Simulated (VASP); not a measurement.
# LuB2Rh3 in VASP: a series of runs

LuB2Rh3 is run at these levels: PBEsol; tasks: single point.

Program: VASP 6.6.1. These are calculated values, not measurements. Logs are shortened: lines on timing, memory, paths and dates and some standing lists are left out, and cuts for length are marked.

## (1) The cell of the first run

The cell holds a disordered packing, 24 atoms: a = 7.186 Å, b = 7.186 Å, c = 7.186 Å, α = 90.00°, β = 90.00°, γ = 90.00°.

## (2) Single point, PBEsol

File INCAR:

```
SYSTEM = LuB2Rh3
  ALGO = Normal
  EDIFF = 1E-6
  ENCUT = 520
  GGA = PS
  GGA_COMPAT = .FALSE.
  ISIF = 2
  ISMEAR = 0
  LASPH = .TRUE.
  LCHARG = .FALSE.
  LREAL = .FALSE.
  LWAVE = .FALSE.
  NBANDS = 170
  NELM = 120
  PREC = Accurate
  SIGMA = 0.1
```

File KPOINTS:

```
k-points
0
G
  1 1 1
  0 0 0
```

File POSCAR:

```
LuB2Rh3
1.0
    7.1862771161      0.0000000000      0.0000000000
    0.0000000000      7.1862771161      0.0000000000
    0.0000000000      0.0000000000      7.1862771161
B Lu Rh
8 4 12
Direct
    0.6704708046      0.9419455847      0.3337511150
    0.8542174064      0.4883500794      0.3296423116
    0.8353901336      0.9256876534      0.1383368584
    0.1498325186      0.5178803906     -0.0245274427
    0.5375914312      0.2561882836      0.7740496101
    0.9155629394      0.0363595775      0.8500447313
    0.4044603281      0.7652574360      0.5397863090
    0.5785351626      0.4796885709      0.8170276355
    0.4547049811      0.3800980613      0.4283025759
    0.8751048559      0.3481066705      0.7104450493
    0.1910666647     -0.0060132666      0.2829142221
    0.7496279246      0.7790638893      0.6276810548
    0.0578522082      0.8044418419      0.9518043751
    0.4960080084      0.0440279431      0.5944639945
    0.6651912976      1.0442594794      0.9302130842
    0.1935934250      0.1181944401      0.8011973247
    0.0862258705      0.5803701879      0.3862357317
    0.4923393494      0.7561285089      0.2836386584
    0.7934133221      0.5938350179      0.1016434502
    0.3921456068      0.4244776469      0.0706280863
    0.2691319815      0.5240300282      0.6826106092
    1.0114689265      0.3183500946      0.1027551524
    0.3780395546      0.7942073354      0.9164266690
    0.8318847024      0.1258269039      0.3965400936
```

Potentials or basis: VASP PAW PBE potentials, release 64 (B, Lu, Rh_pv).

Run with:

```sh
cat potpaw_PBE.64/B/POTCAR potpaw_PBE.64/Lu/POTCAR potpaw_PBE.64/Rh_pv/POTCAR > POTCAR
mpirun -np 1 vasp_gam > vasp.out
```

OUTCAR:

```text
SYSTEM = LuB2Rh3
   EDIFF = 1E-6
   ENCUT = 520
   GGA = PS
   ISIF = 2
   ISMEAR = 0
   LASPH = .TRUE.
   LREAL = .FALSE.
   NELM = 120
   PREC = Accurate

 ion  position               nearest neighbor table
   1  0.670  0.942  0.334-  24 1.82   3 1.84  18 1.88  14 2.37  12 2.48
   2  0.854  0.488  0.330-  17 1.84  19 1.86  22 2.33  24 2.65  10 2.92
   3  0.835  0.926  0.138-   1 1.84  15 2.11  13 2.26  24 2.35  19 2.42  11 2.80
   4  0.150  0.518  0.975-  22 1.97  20 1.99  13 2.17  21 2.27  23 2.61
   5  0.538  0.256  0.774-   8 1.66  14 2.02  15 2.10  10 2.56  20 2.66  16 2.67   9 2.71
   6  0.916  0.036  0.850-  15 1.89  13 2.09  16 2.11  10 2.47  12 2.72
   7  0.404  0.765  0.540-  18 1.95  14 2.14  21 2.24  12 2.56  23 2.72   9 2.90  11 2.91
   8  0.579  0.480  0.817-   5 1.66  20 2.30  21 2.45  10 2.45  19 2.69  12 2.83
   9  0.455  0.380  0.428-  21 2.49  20 2.63   5 2.71  14 2.71   7 2.90  18 2.91  17 3.03  24 3.28
                            11 3.52  10 3.65
  10  0.875  0.348  0.710-   8 2.45   6 2.47   5 2.56  24 2.78  16 2.90   2 2.92  22 2.99  15 3.09
                            21 3.11  17 3.24  12 3.28  19 3.37   9 3.65
  11  0.191  0.994  0.283-  18 2.76   3 2.80  24 2.87  13 2.90   7 2.91  22 2.96  14 3.15  17 3.15
                            23 3.29   9 3.52  16 3.58
  12  0.750  0.779  0.628-   1 2.48   7 2.56  14 2.65   6 2.72   8 2.83  15 2.95  24 3.05  18 3.09
                            13 3.22  10 3.28  17 3.30  23 3.38
  13  0.058  0.804  0.952-   6 2.09   4 2.17   3 2.26  23 2.32  19 2.66  16 2.68  11 2.90  21 3.18
                            12 3.22  15 3.31
  14  0.496  0.044  0.594-   5 2.02   7 2.14   1 2.37  12 2.65  16 2.69  15 2.70   9 2.71  24 2.86
                            18 3.04  23 3.05  11 3.15
  15  0.665  0.044  0.930-   6 1.89   5 2.10   3 2.11  14 2.70  23 2.74  12 2.95  10 3.09  13 3.31

  16  0.194  0.118  0.801-   6 2.11   5 2.67  13 2.68  14 2.69  23 2.80  10 2.90  22 2.91  21 3.09
                            20 3.26  11 3.58
  17  0.086  0.580  0.386-   2 1.84  21 2.54  22 2.83  19 2.94   9 3.03  11 3.15  10 3.24  18 3.26
                            12 3.30  20 3.35
  18  0.492  0.756  0.284-   1 1.88   7 1.95  11 2.76  23 2.78  19 2.78   9 2.91  20 2.92  14 3.04
                            12 3.09  17 3.26
  19  0.793  0.594  0.102-   2 1.86   3 2.42  22 2.52  13 2.66   8 2.69  18 2.78  17 2.94  20 3.14
                            10 3.37
  20  0.392  0.424  0.071-   4 1.99   8 2.30   9 2.63   5 2.66  22 2.85  23 2.88  18 2.92  21 3.01
                            19 3.14  16 3.26  17 3.35
  21  0.269  0.524  0.683-   7 2.24   4 2.27   8 2.45   9 2.49  17 2.54  23 2.68  20 3.01  16 3.09
                            10 3.11  13 3.18
  22  0.011  0.318  0.103-   4 1.97   2 2.33  19 2.52  17 2.83  24 2.83  20 2.85  16 2.91  11 2.96
                            10 2.99
  23  0.378  0.794  0.916-  13 2.32   4 2.61  21 2.68   7 2.72  15 2.74  18 2.78  16 2.80  20 2.88
                            14 3.05  11 3.29  12 3.38
  24  0.832  0.126  0.397-   1 1.82   3 2.35   2 2.65  10 2.78  22 2.83  14 2.86  11 2.87  12 3.05
                             9 3.28

  LATTYP: Found a simple cubic cell.
 ALAT       =     7.1862771161

  Lattice vectors:

 A1 = (   7.1862771161,   0.0000000000,   0.0000000000)
 A2 = (   0.0000000000,   7.1862771161,   0.0000000000)
 A3 = (   0.0000000000,   0.0000000000,   7.1862771161)

Analysis of symmetry for initial positions (statically):
=====================================================================
 Subroutine PRICEL returns:
 Original cell was already a primitive cell.

 Routine SETGRP: Setting up the symmetry group for a
 simple cubic supercell.

 Subroutine GETGRP returns: Found  1 space group operations
 (whereof  1 operations were pure point group operations)
 out of a pool of 48 trial point group operations.

The static configuration has the point symmetry C_1 .

Analysis of symmetry for dynamics (positions and initial velocities):
=====================================================================
 Subroutine PRICEL returns:
 Original cell was already a primitive cell.

 Routine SETGRP: Setting up the symmetry group for a
 simple cubic supercell.

 Subroutine GETGRP returns: Found  1 space group operations
 (whereof  1 operations were pure point group operations)
 out of a pool of 48 trial point group operations.

The dynamic configuration has the point symmetry C_1 .

 Subroutine INISYM returns: Found  1 space group operations
 (whereof  1 operations are pure point group operations),
 and found     1 'primitive' translations

----------------------------------------------------------------------------------------

                                     Primitive cell

  volume of cell :     371.1179

  direct lattice vectors                    reciprocal lattice vectors
     7.186277116  0.000000000  0.000000000     0.139154111  0.000000000  0.000000000
     0.000000000  7.186277116  0.000000000     0.000000000  0.139154111  0.000000000
     0.000000000  0.000000000  7.186277116     0.000000000  0.000000000  0.139154111

  length of vectors
     7.186277116  7.186277116  7.186277116     0.139154111  0.139154111  0.139154111

  position of ions in fractional coordinates (direct lattice)
     0.670470805  0.941945585  0.333751115
     0.854217406  0.488350079  0.329642312
     0.835390134  0.925687653  0.138336858
     0.149832519  0.517880391  0.975472557
     0.537591431  0.256188284  0.774049610
     0.915562939  0.036359578  0.850044731
[... 16 lines left out ...]
     0.378039555  0.794207335  0.916426669
     0.831884702  0.125826904  0.396540094

  ion indices of the primitive-cell ions
   primitive index   ion index
                 1           1
                 2           2
                 3           3
                 4           4
                 5           5
                 6           6
[... 16 lines left out ...]
                23          23
                24          24

----------------------------------------------------------------------------------------

 KPOINTS: k-points

Automatic generation of k-mesh.
 Grid dimensions read from file:
 generate k-points for:    1    1    1

 Generating k-lattice:

  Cartesian coordinates                     Fractional coordinates (reciprocal lattice)
     0.139154111  0.000000000  0.000000000     1.000000000  0.000000000  0.000000000
     0.000000000  0.139154111  0.000000000     0.000000000  1.000000000  0.000000000
     0.000000000  0.000000000  0.139154111     0.000000000  0.000000000  1.000000000

  Length of vectors
     0.139154111  0.139154111  0.139154111

  Shift w.r.t. Gamma in fractional coordinates (k-lattice)
     0.000000000  0.000000000  0.000000000

 Subroutine IBZKPT returns following result:
 ===========================================

 Found      1 irreducible k-points:

 Following reciprocal coordinates:
            Coordinates               Weight
  0.000000  0.000000  0.000000      1.000000
   k-points           NKPTS =      1   k-points in BZ     NKDIM =      1   number of bands    NBANDS=    170
   number of dos      NEDOS =    301   number of ions     NIONS =     24
   total plane-waves  NPLWV = 157464
   dimension x,y,z NGX =    54 NGY =   54 NGZ =   54
   dimension x,y,z NGXF=   108 NGYF=  108 NGZF=  108
   ions per type =               8   4  12
   NGX,Y,Z   is equivalent  to a cutoff of  12.49, 12.49, 12.49 a.u.
   NGXF,Y,Z  is equivalent  to a cutoff of  24.98, 24.98, 24.98 a.u.
 SYSTEM =  LuB2Rh3
   PREC   = accura    normal or accurate (medium, high low for compatibility)
   ISTART =      0    job   : 0-new  1-cont  2-samecut
   ICHARG =      2    charge: 1-file 2-atom 10-const
   ISPIN  =      1    spin polarized calculation?
   LNONCOLLINEAR =      F non collinear calculations
   LSORBIT =      F    spin-orbit coupling
   LASPH  =      T    aspherical Exc in radial PAW
   ENCUT  =  520.0 eV  38.22 Ry    6.18 a.u.  13.36 13.36 13.36*2*pi/ulx,y,z
   NELM   =    120;   NELMIN=  2; NELMDL= -5     # of ELM steps
   EDIFF  = 0.1E-05   stopping-criterion for ELM
   LREAL  =      F    real-space projection
   EDIFFG = 0.1E-04   stopping-criterion for IOM
   NSW    =      0    number of steps for IOM
   IBRION =     -1    ionic relax: 0-MD 1-quasi-New 2-CG
   NFREE  =      0    steps in history (QN), initial steepest desc. (CG)
   ISIF   =      2    stress and relaxation
   ISYM   =      2    0-nonsym 1-usesym 2-fastsym
   POTIM  = 0.5000    time-step for ionic-motion
   TEBEG  =    0.0;   TEEND  =   0.0 temperature during run
   PSTRESS=    0.0 pullay stress
   NELECT =     304.0000    total number of electrons
   NUPDOWN=      -1.0000    fix difference up-down
   EMIN   =  10.00;   EMAX   =-10.00  energy-range for DOS
   EFERMI =   0.00;   METHOD = LEGACY
   ISMEAR =     0;   SIGMA  =   0.10  broadening in eV -4-tet -1-fermi 0-gaus
   EFERMI_NEDOS =   21; number of points for ismear=-14 and -15
   IALGO  =     38    algorithm
   IMIX   =      4    mixing-type and parameters
     AMIX     =   0.40;   BMIX     =  1.00
     AMIX_MAG =   1.60;   BMIX_MAG =  1.00
  volume/ion in A,a.u.               =      15.46       104.35
  Fermi-wavevector in a.u.,A,eV,Ry     =   1.531776  2.894638 31.923883  2.346339
  Thomas-Fermi vector in A             =   2.639074
   LORBIT       =      0    0 simple, 1 ext, 2 COOP (PROOUT), +10 PAW based schemes
   GGA     = PS    functional components
   LHFCALC =     F    Hartree Fock is set to
   AEXX    =    0.0000 exact exchange contribution
   IVDW    =     0    specifies the selected vdW correction
   LEPSILON=     F    determine dielectric tensor
   LRPA    =     F    only Hartree local field effects (RPA)
 non-spin polarized calculation
 Gauss-broadening in eV      SIGMA  =   0.10
  energy-cutoff  :      520.00
  volume of cell :      371.12
 maximum number of plane-waves:      4970
 NGX is ok and might be reduce to    54
   NGX = 27   NGY = 27   NGZ = 27

 number of electron     303.9999993 magnetization

 Free energy of the ion-electron system (eV)
  ---------------------------------------------------
  ext. energy  EPLUGINS =         0.00000000
  ---------------------------------------------------
  free energy    TOTEN  =      -172.97407488 eV

  energy without entropy =     -172.90750789  energy(sigma->0) =     -172.94079139

 E-fermi :   6.1335     XC(G=0): -12.0698

 val. band max:        6.0593802669   @ k =   0.0000   0.0000   0.0000
 cond. band min:       6.2074911613   @ k =   0.0000   0.0000   0.0000
 fundamental gap:      0.1481108944
 Fermi energy:         6.1334823532

 k-point     1 :       0.0000    0.0000    0.0000
  band No.  band energies     occupation
      1     -49.9888      2.00000
      2     -49.7305      2.00000
      3     -49.3416      2.00000
      4     -49.3301      2.00000
      5     -40.7344      2.00000
      6     -40.6035      2.00000
[... 156 lines left out ...]
    163       7.9650      0.00000
    164       8.1816      0.00000
 [bands above 164 left out]

------------------------ aborting loop because EDIFF is reached ----------------------------------------

  FORCE on cell =-STRESS in cart. coord.  units (eV):
  Direction    XX          YY          ZZ          XY          YZ          ZX
  --------------------------------------------------------------------------------------
  -------------------------------------------------------------------------------------
  Total      -10.0179369    -15.1468115    -23.8483706     -2.4540790     -4.2920059      1.5908243
  in kB      -43.2490919    -65.3912926   -102.9573638    -10.5946651    -18.5292998      6.8678518
  external PRESSURE =     -70.5325828 kB  Pullay stress =       0.0000000 kB

 VOLUME and BASIS-vectors are now :
 -----------------------------------------------------------------------------
  energy-cutoff  :      520.00
  volume of cell :      371.12
      direct lattice vectors                 reciprocal lattice vectors
     7.186277116  0.000000000  0.000000000     0.139154111  0.000000000  0.000000000
     0.000000000  7.186277116  0.000000000     0.000000000  0.139154111  0.000000000
     0.000000000  0.000000000  7.186277116     0.000000000  0.000000000  0.139154111

 POSITION                                       TOTAL-FORCE (eV/Angst)
 -----------------------------------------------------------------------------------
      4.81819      6.76908      2.39843        -0.413097      0.046663     -1.160758
      6.13864      3.50942      2.36890        -2.080898     -2.449581      1.625885
      6.00335      6.65225      0.99413         1.026589     -0.690671      0.026464
      1.07674      3.72163      7.01002        -0.177286      0.728820     -0.353621
      3.86328      1.84104      5.56253        -0.366509      0.502888      0.863493
      6.57949      0.26129      6.10866         2.078884      0.387890      0.542427
[... 16 lines left out ...]
      2.71670      5.70739      6.58570         2.411376     -1.669553     -1.380744
      5.97815      0.90423      2.84965         1.717202      2.189093     -0.324090
 -----------------------------------------------------------------------------------
    total drift:                                0.000612     -0.002323      0.000239

  FREE ENERGIE OF THE ION-ELECTRON SYSTEM (eV)
  ---------------------------------------------------
  free  energy   TOTEN  =      -172.9740748817 eV

  energy  without entropy=     -172.9075078932  energy(sigma->0) =     -172.94079139
```

It took 2.9 min on 1 thread of Intel Xeon 8481C, shared host; peak memory 0.4 GiB.

What came out:

| Item | Value |
| --- | --- |
| Free energy | -172.9741 eV |
| Pressure | -7.1 GPa |
| Largest force | 3.602 eV/Å |

Forces in eV/Å, atoms in the order of the input:
```
B   -0.413  0.047 -1.161
B   -2.081 -2.450  1.626
B    1.027 -0.691  0.026
B   -0.177  0.729 -0.354
B   -0.367  0.503  0.863
B    2.079  0.388  0.542
B   -1.803 -1.819  1.298
B   -0.393  1.205  0.797
Lu   1.961  0.053 -0.351
Lu   0.884  0.509 -0.208
Lu  -0.544 -0.361 -0.380
Lu   1.525 -0.554  0.642
Rh  -2.752  0.586  1.473
Rh  -0.539 -1.315 -1.347
Rh  -1.155 -0.156  0.732
Rh  -0.330  0.740  0.963
Rh   2.091  0.656 -0.600
Rh  -1.221 -0.539 -1.103
Rh  -1.803  1.879 -2.334
Rh   0.383  0.666 -2.087
Rh  -0.578  1.093  2.748
Rh   0.078 -1.690 -0.082
Rh   2.411 -1.670 -1.381
Rh   1.717  2.189 -0.324
```

Caveat: the k points lie up to 0.87 Å⁻¹ apart, too coarse for converged energies, forces and pressures; the PAW data sets were made with another functional, which shifts forces and pressure a little; spin-orbit coupling is left out, which moves the levels of the heavy elements.

## (3) Single point, PBEsol

File INCAR:

```
SYSTEM = LuB2Rh3
PREC     = Accurate       ! precision mode
ENCUT    = 520            ! plane-wave cutoff, eV
EDIFF    = 1E-6           ! SCF threshold, eV
ISMEAR   = 0              ! smearing method
SIGMA    = 0.1            ! smearing width, eV
LREAL    = .FALSE.        ! projectors in reciprocal space
LASPH    = .TRUE.         ! aspherical terms in the spheres
NELM     = 120            ! most SCF steps
ALGO     = Normal         ! electronic algorithm
ISIF     = 2              ! what is computed and relaxed
LWAVE    = .FALSE.        ! write WAVECAR
LCHARG   = .TRUE.         ! write CHGCAR
GGA      = PS             ! functional
LELF     = .TRUE.         ! ELF
LVHAR    = .TRUE.       
NBANDS   = 170            ! bands
GGA_COMPAT= .FALSE.
```

File KPOINTS:

```
Automatic mesh
0
G
  1 1 1
  0 0 0
```

File POSCAR:

```
LuB2Rh3
1.0
    7.1862771161      0.0000000000      0.0000000000
    0.0000000000      7.1862771161      0.0000000000
    0.0000000000      0.0000000000      7.1862771161
B Lu Rh
8 4 12
Direct
    0.6228469801      0.8478472096      0.1440482997
    0.8894505314      0.4126549745      0.3377252172
    0.8868523850      1.0336073714      0.1392299495
    0.0913692847      0.4945733295      0.9545217766
    0.5205294674      0.2969434612      0.8262962733
    0.9965588418      0.0696531726      0.9371106751
    0.3281572589      0.8541218076      0.7271769395
    0.5396308739      0.5137260838      0.8383870957
    0.4439727203      0.3504727078      0.4030817283
    0.8860521098      0.3574039741      0.7106543371
    0.1946535010      0.9976015236      0.2987797388
    0.7281750920      0.8033344535      0.6629884881
    0.0435100115      0.7811805625      1.0566923425
    0.4660573126      0.0682101444      0.5910608416
    0.6934494620      0.0671229334      0.9775297955
    0.2448917529      0.1600408642      0.8846325987
    0.1265716567      0.5783680385      0.3674607808
    0.4780215047      0.7722399109      0.3560537617
    0.7166929297      0.5995356052      0.1423631435
    0.3451197275      0.4668485428      0.0686976013
    0.2722719940      0.5328418231      0.7202371849
   -0.0382931239      0.3069233157      0.0903516507
    0.4658118447      0.7772489023      0.9501451015
    0.8316802850      0.1384747601      0.4107371525
```

Potentials or basis: VASP PAW PBE potentials, release 64 (B, Lu, Rh_pv).

Run with:

```sh
cat potpaw_PBE.64/B/POTCAR potpaw_PBE.64/Lu/POTCAR potpaw_PBE.64/Rh_pv/POTCAR > POTCAR
mpirun -np 1 vasp_gam > vasp.out
```

Run time: 3.7 min. Hardware: 1 thread of Intel Xeon 8481C, shared host; peak memory 0.4 GiB.

Results (log left out):

| Property | Result |
| --- | --- |
| Free energy | -172.4637 eV |
| Pressure | -1.9 GPa |
| Largest force | 4.948 eV/Å |

Forces in eV/Å, atoms in the order of the input:
```
B    2.133  3.209  1.647
B   -0.762  0.976  0.812
B    0.794 -2.291  4.061
B    1.232  1.185 -1.512
B   -0.413 -1.864 -0.189
B   -0.657 -1.064 -1.670
B   -0.198  0.287 -1.148
B    1.116  2.730  0.425
Lu   1.312  2.047  0.234
Lu  -0.677 -0.442 -0.525
Lu  -0.050 -0.056  0.622
Lu   0.548  0.235 -0.221
Rh  -0.036  1.064 -1.505
Rh   1.043 -0.718  1.626
Rh  -3.000  0.672 -3.878
Rh   1.360 -1.270 -0.509
Rh  -0.127 -0.683  0.613
Rh  -1.270 -1.086  1.981
Rh   1.913 -3.120 -0.023
Rh   0.115 -0.354  0.641
Rh  -0.496  0.717  0.069
Rh   0.599  0.332  1.547
Rh  -3.380 -0.348 -2.132
Rh  -1.098 -0.158 -0.968
```

Stress tensor (GPa, compression positive):
```
-4.12  1.84  3.58
 1.84 -2.45 -1.21
 3.58 -1.21  0.98
```

Levels at points of the mesh, in eV from the Fermi level:
| k point | band 148 | band 149 | band 150 | band 151 | band 152 | band 153 | band 154 | band 155 | band 156 | band 157 |
| --- | --- | --- | --- | --- | --- | --- | --- | --- | --- | --- |
| (0.00, 0.00, 0.00) | -0.54 | -0.47 | -0.34 | -0.14 | -0.07 | 0.06 | 0.18 | 0.43 | 0.57 | 0.59 |

Caveat: the k points lie up to 0.87 Å⁻¹ apart, too coarse for converged energies, forces and pressures; the PAW data sets were made with another functional, which shifts forces and pressure a little; spin-orbit coupling is left out, which moves the levels of the heavy elements.
